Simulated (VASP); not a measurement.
# Ag3Au (Pm-3m) in VASP: a series of runs

Ag3Au is run at these levels: r2SCAN; tasks: single point.

All numbers are computed with VASP 6.6.1; they aren't measurements. Logs are shortened: lines on timing, memory, paths and dates and some standing lists are left out, and cuts for length are marked.

## Step 1: The cell of the first run

The structure is cubic, space group Pm-3m (No. 221). The conventional cell has a = 4.107 Å, b = 4.107 Å, c = 4.107 Å, α = 90.00°, β = 90.00°, γ = 90.00°. Within 3.8 Å of Ag (site symmetry 4/mmm) lie 8 Ag at 2.90 Å and 4 Au at 2.90 Å. Au (site symmetry m-3m) has 12 Ag at 2.90 Å within 3.8 Å.

## Step 2: Single point, r2SCAN

File POSCAR:

```
Ag3Au
1.0
    4.1073618030      0.0000000000      0.0000000000
    0.0000000000      4.1073618030      0.0000000000
    0.0000000000      0.0000000000      4.1073618030
Ag Au
3 1
Direct
    0.5000000000      0.0000000000      0.5000000000
    0.0000000000      0.5000000000      0.5000000000
    0.5000000000      0.5000000000      0.0000000000
    0.0000000000      0.0000000000      0.0000000000
```

File INCAR.step1:

```
ALGO = Normal
EDIFF = 1E-4
ENCUT = 520
GGA = PE
ISMEAR = 0
LASPH = True
LCHARG = False
LREAL = False
LWAVE = True
NBANDS = 30
NELM = 100
PREC = Accurate
SIGMA = 0.1
```

File INCAR.step2:

```
ALGO = Normal
EDIFF = 1E-7
ENCUT = 520
ISIF = 2
ISMEAR = 0
ISTART = 1
LASPH = True
LCHARG = True
LELF = True
LMIXTAU = True
LREAL = False
LVHAR = True
LWAVE = False
METAGGA = R2SCAN
NBANDS = 30
NELM = 100
PREC = Accurate
SIGMA = 0.1
```

File KPOINTS:

```
k-points
0
Gamma
  10 10 10
```

Potentials or basis: VASP PAW PBE potentials, release 64 (Ag, Au).

Run with:

```sh
> cat potpaw_PBE.64/Ag/POTCAR potpaw_PBE.64/Au/POTCAR > POTCAR
> cp INCAR.step1 INCAR
> mpirun -np 1 vasp_std > vasp.out
> cp INCAR.step2 INCAR
> mpirun -np 1 vasp_std > vasp.out
```

OUTCAR:

```text
EDIFF = 1E-7
   ENCUT = 520
   ISIF = 2
   ISMEAR = 0
   ISTART = 1
   LASPH = True
   LREAL = False
   METAGGA = R2SCAN
   NELM = 100
   PREC = Accurate

 ion  position               nearest neighbor table
   1  0.500  0.000  0.500-   2 2.90   3 2.90   4 2.90   3 2.90   4 2.90   2 2.90   3 2.90   3 2.90
                             2 2.90   4 2.90   4 2.90   2 2.90
   2  0.000  0.500  0.500-   1 2.90   3 2.90   4 2.90   3 2.90   4 2.90   1 2.90   4 2.90   4 2.90
                             1 2.90   3 2.90   3 2.90   1 2.90
   3  0.500  0.500  0.000-   1 2.90   2 2.90   4 2.90   1 2.90   2 2.90   1 2.90   4 2.90   1 2.90
                             2 2.90   4 2.90   2 2.90   4 2.90
   4  0.000  0.000  0.000-   1 2.90   2 2.90   3 2.90   1 2.90   2 2.90   2 2.90   3 2.90   2 2.90
                             1 2.90   3 2.90   1 2.90   3 2.90

  LATTYP: Found a simple cubic cell.
 ALAT       =     4.1073618030

  Lattice vectors:

 A1 = (   4.1073618030,   0.0000000000,   0.0000000000)
 A2 = (   0.0000000000,   4.1073618030,   0.0000000000)
 A3 = (   0.0000000000,   0.0000000000,   4.1073618030)

Analysis of symmetry for initial positions (statically):
=====================================================================
 Subroutine PRICEL returns:
 Original cell was already a primitive cell.

 Routine SETGRP: Setting up the symmetry group for a
 simple cubic supercell.

 Subroutine GETGRP returns: Found 48 space group operations
[... 9 lines left out ...]

 Routine SETGRP: Setting up the symmetry group for a
 simple cubic supercell.

 Subroutine GETGRP returns: Found 48 space group operations
[... 11 lines left out ...]
                                     Primitive cell

  volume of cell :      69.2929

  direct lattice vectors                    reciprocal lattice vectors
     4.107361803  0.000000000  0.000000000     0.243465282  0.000000000  0.000000000
     0.000000000  4.107361803  0.000000000     0.000000000  0.243465282  0.000000000
     0.000000000  0.000000000  4.107361803     0.000000000  0.000000000  0.243465282

  length of vectors
     4.107361803  4.107361803  4.107361803     0.243465282  0.243465282  0.243465282

  position of ions in fractional coordinates (direct lattice)
     0.500000000  0.000000000  0.500000000
     0.000000000  0.500000000  0.500000000
     0.500000000  0.500000000  0.000000000
     0.000000000  0.000000000  0.000000000

  ion indices of the primitive-cell ions
   primitive index   ion index
                 1           1
                 2           2
                 3           3
                 4           4

----------------------------------------------------------------------------------------

 KPOINTS: k-points

Automatic generation of k-mesh.
 Grid dimensions read from file:
 generate k-points for:   10   10   10

 Generating k-lattice:

  Cartesian coordinates                     Fractional coordinates (reciprocal lattice)
     0.024346528  0.000000000  0.000000000     0.100000000  0.000000000  0.000000000
     0.000000000  0.024346528  0.000000000     0.000000000  0.100000000  0.000000000
     0.000000000  0.000000000  0.024346528     0.000000000  0.000000000  0.100000000

  Length of vectors
     0.024346528  0.024346528  0.024346528

  Shift w.r.t. Gamma in fractional coordinates (k-lattice)
     0.000000000  0.000000000  0.000000000

 Subroutine IBZKPT returns following result:
 ===========================================

 Found     56 irreducible k-points:

 Following reciprocal coordinates:
            Coordinates               Weight
  0.000000  0.000000  0.000000      1.000000
  0.100000  0.000000  0.000000      6.000000
  0.200000  0.000000  0.000000      6.000000
  0.300000  0.000000  0.000000      6.000000
  0.400000  0.000000  0.000000      6.000000
  0.500000  0.000000  0.000000      3.000000
[... 16 lines left out ...]
  0.200000  0.100000  0.100000     24.000000
  0.300000  0.100000  0.100000     24.000000
 [... further k-points ...]
   k-points           NKPTS =     56   k-points in BZ     NKDIM =     56   number of bands    NBANDS=     30
   number of dos      NEDOS =    301   number of ions     NIONS =      4
   total plane-waves  NPLWV =  32768
   dimension x,y,z NGX =    32 NGY =   32 NGZ =   32
   dimension x,y,z NGXF=    64 NGYF=   64 NGZF=   64
   ions per type =               3   1
   NGX,Y,Z   is equivalent  to a cutoff of  12.95, 12.95, 12.95 a.u.
   NGXF,Y,Z  is equivalent  to a cutoff of  25.90, 25.90, 25.90 a.u.
 SYSTEM =  unknown system
   PREC   = accura    normal or accurate (medium, high low for compatibility)
   ISTART =      1    job   : 0-new  1-cont  2-samecut
   ICHARG =      0    charge: 1-file 2-atom 10-const
   ISPIN  =      1    spin polarized calculation?
   LNONCOLLINEAR =      F non collinear calculations
   LSORBIT =      F    spin-orbit coupling
   LASPH  =      T    aspherical Exc in radial PAW
   ENCUT  =  520.0 eV  38.22 Ry    6.18 a.u.   7.64  7.64  7.64*2*pi/ulx,y,z
   NELM   =    100;   NELMIN=  2; NELMDL=  0     # of ELM steps
   EDIFF  = 0.1E-06   stopping-criterion for ELM
   LREAL  =      F    real-space projection
   EDIFFG = 0.1E-05   stopping-criterion for IOM
   NSW    =      0    number of steps for IOM
   IBRION =     -1    ionic relax: 0-MD 1-quasi-New 2-CG
   NFREE  =      0    steps in history (QN), initial steepest desc. (CG)
   ISIF   =      2    stress and relaxation
   ISYM   =      2    0-nonsym 1-usesym 2-fastsym
   POTIM  = 0.5000    time-step for ionic-motion
   TEBEG  =    0.0;   TEEND  =   0.0 temperature during run
   PSTRESS=    0.0 pullay stress
   NELECT =      44.0000    total number of electrons
   NUPDOWN=      -1.0000    fix difference up-down
   EMIN   =  10.00;   EMAX   =-10.00  energy-range for DOS
   EFERMI =   0.00;   METHOD = LEGACY
   ISMEAR =     0;   SIGMA  =   0.10  broadening in eV -4-tet -1-fermi 0-gaus
   EFERMI_NEDOS =   21; number of points for ismear=-14 and -15
   IALGO  =     38    algorithm
   IMIX   =      4    mixing-type and parameters
     AMIX     =   0.40;   BMIX     =  1.00
     AMIX_MAG =   1.60;   BMIX_MAG =  1.00
  volume/ion in A,a.u.               =      17.32       116.90
  Fermi-wavevector in a.u.,A,eV,Ry     =   1.407114  2.659061 26.939143  1.979971
  Thomas-Fermi vector in A             =   2.529406
   LORBIT       =      0    0 simple, 1 ext, 2 COOP (PROOUT), +10 PAW based schemes
   METAGGA = R2SCAN    functional components
   LHFCALC =     F    Hartree Fock is set to
   AEXX    =    0.0000 exact exchange contribution
   IVDW    =     0    specifies the selected vdW correction
   LEPSILON=     F    determine dielectric tensor
   LRPA    =     F    only Hartree local field effects (RPA)
 non-spin polarized calculation
 Gauss-broadening in eV      SIGMA  =   0.10
  energy-cutoff  :      520.00
  volume of cell :       69.29
 maximum number of plane-waves:      1888
 NGX is ok and might be reduce to    32
   NGX = 15   NGY = 15   NGZ = 15

 number of electron      43.9999988 magnetization

 Free energy of the ion-electron system (eV)
  ---------------------------------------------------
  ext. energy  EPLUGINS =         0.00000000
  ---------------------------------------------------
  free energy    TOTEN  =      -114.89867504 eV

  energy without entropy =     -114.89247745  energy(sigma->0) =     -114.89557624

 E-fermi :   8.3981     XC(G=0): -13.0141

 val. band max:        8.3973000284   @ k =   0.5000   0.5000   0.2000
 cond. band min:       8.4445377777   @ k =   0.2000   0.1000   0.1000
 fundamental gap:      0.0472377493
 Fermi energy:         8.3980943192

 k-point     1 :       0.0000    0.0000    0.0000
  band No.  band energies     occupation
      1      -0.0262      2.00000
      2       1.6479      2.00000
      3       1.6479      2.00000
      4       1.6530      2.00000
      5       1.7850      2.00000
      6       1.7850      2.00000
[... 22 lines left out ...]
     29      19.3213      0.00000
     30      19.3213      0.00000

 k-point     2 :       0.1000    0.0000    0.0000
  band No.  band energies     occupation
      1       0.0823      2.00000
      2       1.6958      2.00000
      3       1.7069      2.00000
      4       1.7129      2.00000
      5       1.8200      2.00000
      6       1.8394      2.00000
[... 22 lines left out ...]
     29      19.0322      0.00000
     30      19.0322      0.00000

 k-point     3 :       0.2000    0.0000    0.0000
  band No.  band energies     occupation
      1       0.3983      2.00000
      2       1.8248      2.00000
      3       1.8733      2.00000
      4       1.8872      2.00000
      5       1.9227      2.00000
      6       2.0019      2.00000
[... 22 lines left out ...]
     29      18.2464      0.00000
     30      18.2464      0.00000

 k-point     4 :       0.3000    0.0000    0.0000
  band No.  band energies     occupation
      1       0.8829      2.00000
      2       2.0103      2.00000
      3       2.0859      2.00000
      4       2.1116      2.00000
      5       2.1343      2.00000
      6       2.2706      2.00000
[... 22 lines left out ...]
     29      17.3959      0.00000
     30      18.1011      0.00000

 k-point     5 :       0.4000    0.0000    0.0000
  band No.  band energies     occupation
      1       1.4176      2.00000
      2       2.1981      2.00000
      3       2.2971      2.00000
      4       2.3466      2.00000
      5       2.3719      2.00000
      6       2.6412      2.00000
[... 22 lines left out ...]
     29      16.8870      0.00000
     30      17.7793      0.00000
[... 526 lines left out ...]
     29      17.9124      0.00000
     30      18.2214      0.00000

 k-point    22 :       0.1000    0.1000    0.1000
  band No.  band energies     occupation
      1       0.2921      2.00000
      2       1.7964      2.00000
      3       1.7986      2.00000
      4       1.7986      2.00000
      5       1.9410      2.00000
      6       1.9410      2.00000
[... 22 lines left out ...]
     29      18.2843      0.00000
     30      18.2843      0.00000

 k-point    23 :       0.2000    0.1000    0.1000
  band No.  band energies     occupation
      1       0.5924      2.00000
      2       1.9169      2.00000
      3       1.9269      2.00000
      4       1.9327      2.00000
      5       2.0507      2.00000
      6       2.1297      2.00000
[... 22 lines left out ...]
     29      17.9351      0.00000
     30      18.8778      0.00000

 k-point    24 :       0.3000    0.1000    0.1000
  band No.  band energies     occupation
      1       1.0501      2.00000
      2       2.0857      2.00000
      3       2.1422      2.00000
      4       2.1497      2.00000
      5       2.2286      2.00000
      6       2.4009      2.00000
[... 22 lines left out ...]
     29      19.1723      0.00000
     30      19.2708      0.00000

 [... further k-points ...]
[... 5 lines left out ...]
  --------------------------------------------------------------------------------------
  -------------------------------------------------------------------------------------
  Total        0.0692864      0.0692864      0.0692864     -0.0000000      0.0000000      0.0000000
  in kB        1.6020274      1.6020274      1.6020274     -0.0000000      0.0000000      0.0000000
  external PRESSURE =       1.6020274 kB  Pullay stress =       0.0000000 kB

 VOLUME and BASIS-vectors are now :
 -----------------------------------------------------------------------------
  energy-cutoff  :      520.00
  volume of cell :       69.29
      direct lattice vectors                 reciprocal lattice vectors
     4.107361803  0.000000000  0.000000000     0.243465282  0.000000000  0.000000000
     0.000000000  4.107361803  0.000000000     0.000000000  0.243465282  0.000000000
     0.000000000  0.000000000  4.107361803     0.000000000  0.000000000  0.243465282

 POSITION                                       TOTAL-FORCE (eV/Angst)
 -----------------------------------------------------------------------------------
      2.05368      0.00000      2.05368         0.000000      0.000000      0.000000
      0.00000      2.05368      2.05368         0.000000      0.000000      0.000000
      2.05368      2.05368      0.00000         0.000000      0.000000      0.000000
      0.00000      0.00000      0.00000         0.000000      0.000000      0.000000
 -----------------------------------------------------------------------------------
    total drift:                                0.000000     -0.000000     -0.000000

  FREE ENERGIE OF THE ION-ELECTRON SYSTEM (eV)
  ---------------------------------------------------
  free  energy   TOTEN  =      -114.8986750414 eV

  energy  without entropy=     -114.8924774455  energy(sigma->0) =     -114.89557624
```

Wall time 2.4 min (1 thread of Intel Xeon Platinum 8488C (Sapphire Rapids), shared host); peak memory 0.25 GiB.

What came out:

```yaml
Free_energy: -114.8987 eV
Pressure: 0.2 GPa
Band_gap_on_the_k_mesh: zero (bands 22 and 23 overlap by 2.29 eV)
```

Levels at points of the mesh, in eV from the Fermi level:
| k point | band 18 | band 19 | band 20 | band 21 | band 22 | band 23 | band 24 | band 25 | band 26 | band 27 |
| --- | --- | --- | --- | --- | --- | --- | --- | --- | --- | --- |
| (0.00, 0.00, 0.00) | -2.85 | -2.43 | -2.43 | -2.43 | 1.64 | 1.64 | 1.64 | 5.47 | 7.41 | 7.41 |
| (0.50, 0.00, 0.00) | -3.68 | -3.67 | -3.26 | -3.03 | -2.44 | 5.97 | 5.97 | 6.14 | 6.56 | 6.56 |
| (0.50, 0.50, 0.00) | -3.93 | -3.67 | -3.67 | -1.07 | -0.65 | -0.65 | 0.06 | 9.13 | 9.30 | 9.48 |
| (0.50, 0.50, 0.50) | -2.84 | -2.78 | -2.78 | -0.39 | -0.39 | -0.39 | -0.30 | 1.85 | 4.12 | 4.12 |

Caveat: the PAW data sets were made with another functional, which shifts forces and pressure a little; spin-orbit coupling is left out, which moves the levels of the heavy elements.

## Step 3: Single point, r2SCAN

POSCAR is that of step 2.

File INCAR.step1:

```
SYSTEM = Ag3Au
PREC = Accurate
ENCUT = 520
ISMEAR = 0
SIGMA = 0.1
LREAL = .FALSE.
LASPH = .TRUE.
NELM = 100
NBANDS = 30
GGA = PE
ALGO = Normal
EDIFF = 1E-4
LWAVE = .TRUE.
LCHARG = .FALSE.
```

File INCAR.step2:

```
SYSTEM = Ag3Au
PREC = Accurate
ENCUT = 520
EDIFF = 1E-6
ISMEAR = 0
SIGMA = 0.1
LREAL = .FALSE.
LASPH = .TRUE.
NELM = 100
ALGO = Normal
ISIF = 2
LWAVE = .FALSE.
LCHARG = .FALSE.
METAGGA = R2SCAN
LMIXTAU = .TRUE.
NBANDS = 30
ISTART = 1
```

File KPOINTS:

```
regular mesh
0
G
  10 10 10
  0 0 0
```

Potentials or basis: VASP PAW PBE potentials, release 64 (Ag, Au).

Run with:

```sh
> cat potpaw_PBE.64/Ag/POTCAR potpaw_PBE.64/Au/POTCAR > POTCAR
> cp INCAR.step1 INCAR
> mpirun -np 1 vasp_std > vasp.out
> cp INCAR.step2 INCAR
> mpirun -np 1 vasp_std > vasp.out
```

Wall time 2.2 min (1 thread of Intel Xeon Platinum 8488C (Sapphire Rapids), shared host); peak memory 0.25 GiB.

It converged, with:

```
Free energy            : -114.8987 eV
Pressure               : 0.2 GPa
Band gap on the k mesh : zero (bands 22 and 23 overlap by 2.29 eV)
```

Levels at points of the mesh, in eV from the Fermi level:
| k point | band 18 | band 19 | band 20 | band 21 | band 22 | band 23 | band 24 | band 25 | band 26 | band 27 |
| --- | --- | --- | --- | --- | --- | --- | --- | --- | --- | --- |
| (0.00, 0.00, 0.00) | -2.85 | -2.43 | -2.43 | -2.43 | 1.64 | 1.64 | 1.64 | 5.47 | 7.41 | 7.41 |
| (0.50, 0.00, 0.00) | -3.68 | -3.67 | -3.26 | -3.03 | -2.44 | 5.97 | 5.97 | 6.14 | 6.56 | 6.56 |
| (0.50, 0.50, 0.00) | -3.93 | -3.67 | -3.67 | -1.07 | -0.65 | -0.65 | 0.06 | 9.13 | 9.30 | 9.48 |
| (0.50, 0.50, 0.50) | -2.84 | -2.78 | -2.78 | -0.39 | -0.39 | -0.39 | -0.30 | 1.85 | 4.12 | 4.12 |

Caveat: the PAW data sets were made with another functional, which shifts forces and pressure a little; spin-orbit coupling is left out, which moves the levels of the heavy elements.

(Continued in part 2 of 2.)
